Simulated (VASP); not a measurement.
# HfGeTe (P4/nmm) in VASP: a series of runs, part 2 of 2

VASP 6.6.1. The steps go on from the part before.

## 4. Single point, PBEsol (strain along c alone, the other axes held: +1.5 %, then relaxed in part)

File INCAR:

```
SYSTEM = HfGeTe
  ALGO = Normal
  EDIFF = 1E-6
  ENCUT = 520
  GGA = PS
  ISIF = 2
  ISMEAR = 0
  LASPH = .TRUE.
  LCHARG = .TRUE.
  LELF = .TRUE.
  LREAL = .FALSE.
  LVHAR = .TRUE.
  LWAVE = .FALSE.
  NBANDS = 39
  NELM = 60
  PREC = Accurate
  SIGMA = 0.1
```

File KPOINTS:

```
k-points
0
G
  10 10 4
  0 0 0
```

File POSCAR:

```
HfGeTe
1.0
    3.8379887521      0.0000000000      0.0000000000
    0.0000000000      3.8379887521      0.0000000000
    0.0000000000      0.0000000000      8.5706216215
Hf Ge Te
2 2 2
Direct
    0.0000000000      0.5000000000      0.2453015958
    0.5000000000      0.0000000000      0.7546984042
    0.0000000000      0.0000000000      0.0000000000
    0.5000000000      0.5000000000      0.0000000000
    0.0000000000      0.5000000000      0.6217539623
    0.5000000000      0.0000000000      0.3782460377
```

Potentials or basis: VASP PAW PBE potentials, release 64 (Hf_pv, Ge_d, Te).

Run with:

```
$ cat potpaw_PBE.64/Hf_pv/POTCAR potpaw_PBE.64/Ge_d/POTCAR potpaw_PBE.64/Te/POTCAR > POTCAR
$ mpirun -np 1 vasp_std > vasp.out
```

OUTCAR:

```text
SYSTEM = HfGeTe
   EDIFF = 1E-6
   ENCUT = 520
   GGA = PS
   ISIF = 2
   ISMEAR = 0
   LASPH = .TRUE.
   LREAL = .FALSE.
   NELM = 60
   PREC = Accurate

 ion  position               nearest neighbor table
   1  0.000  0.500  0.245-   3 2.85   4 2.85   3 2.85   4 2.85   6 2.94   6 2.94   6 2.94   6 2.94
                             5 3.23
   2  0.500  0.000  0.755-   3 2.85   4 2.85   4 2.85   3 2.85   5 2.94   5 2.94   5 2.94   5 2.94
                             6 3.23
   3  0.000  0.000  0.000-   4 2.71   4 2.71   4 2.71   4 2.71   2 2.85   2 2.85   1 2.85   1 2.85

   4  0.500  0.500  0.000-   3 2.71   3 2.71   3 2.71   3 2.71   2 2.85   1 2.85   1 2.85   2 2.85

   5  0.000  0.500  0.622-   2 2.94   2 2.94   2 2.94   2 2.94   1 3.23   6 3.42   6 3.42   6 3.42
                             6 3.42
   6  0.500  0.000  0.378-   1 2.94   1 2.94   1 2.94   1 2.94   2 3.23   5 3.42   5 3.42   5 3.42
                             5 3.42

  LATTYP: Found a simple tetragonal cell.
 ALAT       =     3.8379887521
 C/A-ratio  =     2.2331023291

  Lattice vectors:

 A1 = (   3.8379887521,   0.0000000000,   0.0000000000)
 A2 = (   0.0000000000,   3.8379887521,   0.0000000000)
 A3 = (   0.0000000000,   0.0000000000,   8.5706216215)

Analysis of symmetry for initial positions (statically):
=====================================================================
 Subroutine PRICEL returns:
 Original cell was already a primitive cell.

 Routine SETGRP: Setting up the symmetry group for a
 simple tetragonal supercell.

 Subroutine GETGRP returns: Found 16 space group operations
 (whereof  8 operations were pure point group operations)
 out of a pool of 16 trial point group operations.

The static configuration has the point symmetry D_2d.
 The point group associated with its full space group is D_4h.

Analysis of symmetry for dynamics (positions and initial velocities):
=====================================================================
 Subroutine PRICEL returns:
 Original cell was already a primitive cell.

 Routine SETGRP: Setting up the symmetry group for a
 simple tetragonal supercell.

 Subroutine GETGRP returns: Found 16 space group operations
 (whereof  8 operations were pure point group operations)
 out of a pool of 16 trial point group operations.

The dynamic configuration has the point symmetry D_2d.
 The point group associated with its full space group is D_4h.

 Subroutine INISYM returns: Found 16 space group operations
 (whereof  8 operations are pure point group operations),
 and found     1 'primitive' translations

----------------------------------------------------------------------------------------

                                     Primitive cell

  volume of cell :     126.2466

  direct lattice vectors                    reciprocal lattice vectors
     3.837988752  0.000000000  0.000000000     0.260553135  0.000000000  0.000000000
     0.000000000  3.837988752  0.000000000     0.000000000  0.260553135  0.000000000
     0.000000000  0.000000000  8.570621622     0.000000000  0.000000000  0.116677651

  length of vectors
     3.837988752  3.837988752  8.570621622     0.260553135  0.260553135  0.116677651
[... 45 lines left out ...]
            Coordinates               Weight
  0.000000  0.000000  0.000000      1.000000
  0.100000  0.000000  0.000000      4.000000
  0.200000  0.000000  0.000000      4.000000
  0.300000  0.000000  0.000000      4.000000
  0.400000  0.000000  0.000000      4.000000
  0.500000  0.000000  0.000000      2.000000
[... 16 lines left out ...]
  0.100000  0.000000  0.250000      8.000000
  0.200000  0.000000  0.250000      8.000000
 [... further k-points ...]
   k-points           NKPTS =     63   k-points in BZ     NKDIM =     63   number of bands    NBANDS=     39
   number of dos      NEDOS =    301   number of ions     NIONS =      6
   total plane-waves  NPLWV =  57600
   dimension x,y,z NGX =    30 NGY =   30 NGZ =   64
   dimension x,y,z NGXF=    60 NGYF=   60 NGZF=  128
   ions per type =               2   2   2
   NGX,Y,Z   is equivalent  to a cutoff of  12.99, 12.99, 12.41 a.u.
   NGXF,Y,Z  is equivalent  to a cutoff of  25.99, 25.99, 24.83 a.u.
 SYSTEM =  HfGeTe
   PREC   = accura    normal or accurate (medium, high low for compatibility)
   ISTART =      0    job   : 0-new  1-cont  2-samecut
   ICHARG =      2    charge: 1-file 2-atom 10-const
   ISPIN  =      1    spin polarized calculation?
   LNONCOLLINEAR =      F non collinear calculations
   LSORBIT =      F    spin-orbit coupling
   LASPH  =      T    aspherical Exc in radial PAW
   ENCUT  =  520.0 eV  38.22 Ry    6.18 a.u.   7.14  7.14 15.94*2*pi/ulx,y,z
   NELM   =     60;   NELMIN=  2; NELMDL= -5     # of ELM steps
   EDIFF  = 0.1E-05   stopping-criterion for ELM
   LREAL  =      F    real-space projection
   EDIFFG = 0.1E-04   stopping-criterion for IOM
   NSW    =      0    number of steps for IOM
   IBRION =     -1    ionic relax: 0-MD 1-quasi-New 2-CG
   NFREE  =      0    steps in history (QN), initial steepest desc. (CG)
   ISIF   =      2    stress and relaxation
   ISYM   =      2    0-nonsym 1-usesym 2-fastsym
   POTIM  = 0.5000    time-step for ionic-motion
   TEBEG  =    0.0;   TEEND  =   0.0 temperature during run
   PSTRESS=    0.0 pullay stress
   NELECT =      60.0000    total number of electrons
   NUPDOWN=      -1.0000    fix difference up-down
   EMIN   =  10.00;   EMAX   =-10.00  energy-range for DOS
   EFERMI =   0.00;   METHOD = LEGACY
   ISMEAR =     0;   SIGMA  =   0.10  broadening in eV -4-tet -1-fermi 0-gaus
   EFERMI_NEDOS =   21; number of points for ismear=-14 and -15
   IALGO  =     38    algorithm
   IMIX   =      4    mixing-type and parameters
     AMIX     =   0.40;   BMIX     =  1.00
     AMIX_MAG =   1.60;   BMIX_MAG =  1.00
  volume/ion in A,a.u.               =      21.04       141.99
  Fermi-wavevector in a.u.,A,eV,Ry     =   1.277572  2.414261 22.207292  1.632190
  Thomas-Fermi vector in A             =   2.410164
   LORBIT       =      0    0 simple, 1 ext, 2 COOP (PROOUT), +10 PAW based schemes
   GGA     = PS    functional components
   LHFCALC =     F    Hartree Fock is set to
   AEXX    =    0.0000 exact exchange contribution
   IVDW    =     0    specifies the selected vdW correction
   LEPSILON=     F    determine dielectric tensor
   LRPA    =     F    only Hartree local field effects (RPA)
 non-spin polarized calculation
 Gauss-broadening in eV      SIGMA  =   0.10
  energy-cutoff  :      520.00
  volume of cell :      126.25
 maximum number of plane-waves:      3431
 NGX is ok and might be reduce to    30
   NGX = 15   NGY = 15   NGZ = 31

 number of electron      59.9999987 magnetization

 Free energy of the ion-electron system (eV)
  ---------------------------------------------------
  ext. energy  EPLUGINS =         0.00000000
  ---------------------------------------------------
  free energy    TOTEN  =       -42.38515005 eV

  energy without entropy =      -42.37996287  energy(sigma->0) =      -42.38255646

 E-fermi :   7.8542     XC(G=0): -11.3276

 val. band max:        7.8364239477   @ k =   0.2000   0.0000   0.5000
 cond. band min:       7.9016036581   @ k =   0.2000   0.2000   0.0000
 fundamental gap:      0.0651797104
 Fermi energy:         7.8542225741

 k-point     1 :       0.0000    0.0000    0.0000
  band No.  band energies     occupation
      1     -23.5139      2.00000
      2     -23.5139      2.00000
      3     -23.5135      2.00000
      4     -23.5135      2.00000
      5     -23.4845      2.00000
      6     -23.4728      2.00000
[... 997 lines left out ...]
     38      11.1877      0.00000
     39      11.9644      0.00000

 [... further k-points ...]

------------------------ aborting loop because EDIFF is reached ----------------------------------------

  FORCE on cell =-STRESS in cart. coord.  units (eV):
  Direction    XX          YY          ZZ          XY          YZ          ZX
  --------------------------------------------------------------------------------------
  -------------------------------------------------------------------------------------
  Total       -0.9639772     -0.9639772     -1.6327348      0.0000000      0.0000000     -0.0000000
  in kB      -12.2336940    -12.2336940    -20.7207992      0.0000000      0.0000000     -0.0000000
  external PRESSURE =     -15.0627291 kB  Pullay stress =       0.0000000 kB

 VOLUME and BASIS-vectors are now :
 -----------------------------------------------------------------------------
  energy-cutoff  :      520.00
  volume of cell :      126.25
      direct lattice vectors                 reciprocal lattice vectors
     3.837988752  0.000000000  0.000000000     0.260553135  0.000000000  0.000000000
     0.000000000  3.837988752  0.000000000     0.000000000  0.260553135  0.000000000
     0.000000000  0.000000000  8.570621622     0.000000000  0.000000000  0.116677651

 POSITION                                       TOTAL-FORCE (eV/Angst)
 -----------------------------------------------------------------------------------
      0.00000      1.91899      2.10239        -0.000000      0.000000     -0.005340
      1.91899      0.00000      6.46823         0.000000     -0.000000      0.005340
      0.00000      0.00000      0.00000         0.000000     -0.000000      0.000000
      1.91899      1.91899      0.00000         0.000000      0.000000      0.000000
      0.00000      1.91899      5.32882         0.000000      0.000000      0.009571
      1.91899      0.00000      3.24180         0.000000      0.000000     -0.009571
 -----------------------------------------------------------------------------------
    total drift:                                0.000000      0.000000     -0.000000

  FREE ENERGIE OF THE ION-ELECTRON SYSTEM (eV)
  ---------------------------------------------------
  free  energy   TOTEN  =       -42.3851500478 eV

  energy  without entropy=      -42.3799628662  energy(sigma->0) =      -42.38255646
```

Wall time 7.7 min (1 thread of Intel Xeon 8259CL, shared host); peak memory 0.43 GiB.

What came out:

- Free energy: -42.3852 eV
- Pressure: -1.5 GPa
- Largest force: 0.010 eV/Å
- Band gap on the k mesh: zero (bands 30 and 31 overlap by 0.47 eV)

Forces on the atoms (eV/Å):
```
Hf   0.000  0.000 -0.005
Hf   0.000  0.000  0.005
Ge   0.000  0.000  0.000
Ge   0.000  0.000  0.000
Te   0.000  0.000  0.010
Te   0.000  0.000 -0.010
```

Caveat: the cell differs from its parent crystal (strain along c alone, the other axes held: +1.5 %, then relaxed in part); the PAW data sets were made with another functional, which shifts forces and pressure a little; spin-orbit coupling is left out, which moves the levels of the heavy elements.

## 5. Single point, PBEsol (strain along c alone, the other axes held: +3.0 %, then relaxed in part)

File INCAR:

```
SYSTEM = HfGeTe
PREC     = Accurate       ! precision mode
ENCUT    = 520            ! plane-wave cutoff, eV
EDIFF    = 1E-7           ! SCF threshold, eV
ISMEAR   = 0              ! smearing method
SIGMA    = 0.1            ! smearing width, eV
LREAL    = .FALSE.        ! projectors in reciprocal space
LASPH    = .TRUE.         ! aspherical terms in the spheres
NELM     = 60             ! most SCF steps
ALGO     = Normal         ! electronic algorithm
ISIF     = 2              ! what is computed and relaxed
LWAVE    = .FALSE.        ! write WAVECAR
LCHARG   = .FALSE.        ! write CHGCAR
GGA      = PS             ! functional
NBANDS   = 39             ! bands
```

File KPOINTS:

```
Automatic mesh
0
G
  10 10 4
  0 0 0
```

File POSCAR:

```
HfGeTe
1.0
    3.8379887521      0.0000000000      0.0000000000
    0.0000000000      3.8379887521      0.0000000000
    0.0000000000      0.0000000000      8.6972810543
Hf Ge Te
2 2 2
Direct
    0.0000000000      0.5000000000      0.2429871591
    0.5000000000      0.0000000000      0.7570128409
    0.0000000000      0.0000000000      0.0000000000
    0.5000000000      0.5000000000      0.0000000000
    0.0000000000      0.5000000000      0.6241707790
    0.5000000000      0.0000000000      0.3758292210
```

Run with:

```
$ cat potpaw_PBE.64/Hf_pv/POTCAR potpaw_PBE.64/Ge_d/POTCAR potpaw_PBE.64/Te/POTCAR > POTCAR
$ mpirun -np 1 vasp_std > vasp.out
```

It took 7.5 min on 1 thread of Intel Xeon 8259CL, shared host; peak memory 0.44 GiB.

It converged, with:

* Free energy: -42.3536 eV
* Pressure: -2.7 GPa
* Largest force: 0.012 eV/Å
* Band gap on the k mesh: zero (bands 30 and 31 overlap by 0.52 eV)

Forces on the atoms (eV/Å):
```
Hf   0.000  0.000 -0.012
Hf   0.000  0.000  0.012
Ge   0.000  0.000  0.000
Ge   0.000  0.000  0.000
Te   0.000  0.000  0.004
Te   0.000  0.000 -0.004
```

Stress tensor (GPa, compression positive):
```
-2.38  0.00  0.00
 0.00 -2.38  0.00
 0.00  0.00 -3.27
```

Levels at points of the mesh, in eV from the Fermi level:
```tsv
k point	band 28	band 29	band 30	band 31	band 32	band 33
(0.00, 0.00, 0.00)	-1.13	-1.13	-0.22	-0.18	-0.06	1.44
(0.50, 0.00, 0.00)	-1.91	-0.58	-0.58	0.39	0.39	2.04
(0.50, 0.50, 0.00)	-3.65	-2.08	-2.08	2.20	2.20	2.87
(0.00, 0.00, 0.50)	-2.20	-1.00	-1.00	0.26	0.28	1.48
(0.50, 0.00, 0.50)	-1.20	-0.33	-0.33	0.76	0.76	1.92
(0.50, 0.50, 0.50)	-2.97	-2.11	-2.11	0.80	0.80	2.50
```

Caveat: the cell differs from its parent crystal (strain along c alone, the other axes held: +3.0 %, then relaxed in part); the PAW data sets were made with another functional, which shifts forces and pressure a little; spin-orbit coupling is left out, which moves the levels of the heavy elements.

## 6. Summary

```tsv
cell	gap on the mesh (eV)	pressure (GPa)	largest force (eV/Å)
a = 3.838, b = 3.838, c = 8.191 Å, 6 atoms, atomic positions A	none	3.3	0.01
a = 3.838, b = 3.838, c = 8.317 Å, 6 atoms, atomic positions B	none	1.4	0.02
a = 3.838, b = 3.838, c = 8.571 Å, 6 atoms, atomic positions C	none	-1.5	0.01
a = 3.838, b = 3.838, c = 8.697 Å, 6 atoms, atomic positions D	none	-2.7	0.01
```

Alike in all rows: task single point; level PBEsol; potentials or basis VASP PAW PBE potentials, release 64 (Hf_pv, Ge_d, Te); no spin polarisation; k mesh 10 × 10 × 4; cutoff (eV) 520; smearing gaussian 0.1 eV.

Caveats: the PAW data sets were made with another functional, which shifts forces and pressure a little; spin-orbit coupling is left out, which moves the levels of the heavy elements; the cell stands under pressure (at least some runs).

Absolute energies hang on the potentials; compare differences alone.

The gap in the log of VASP goes by the Fermi energy; the results here count the filled bands.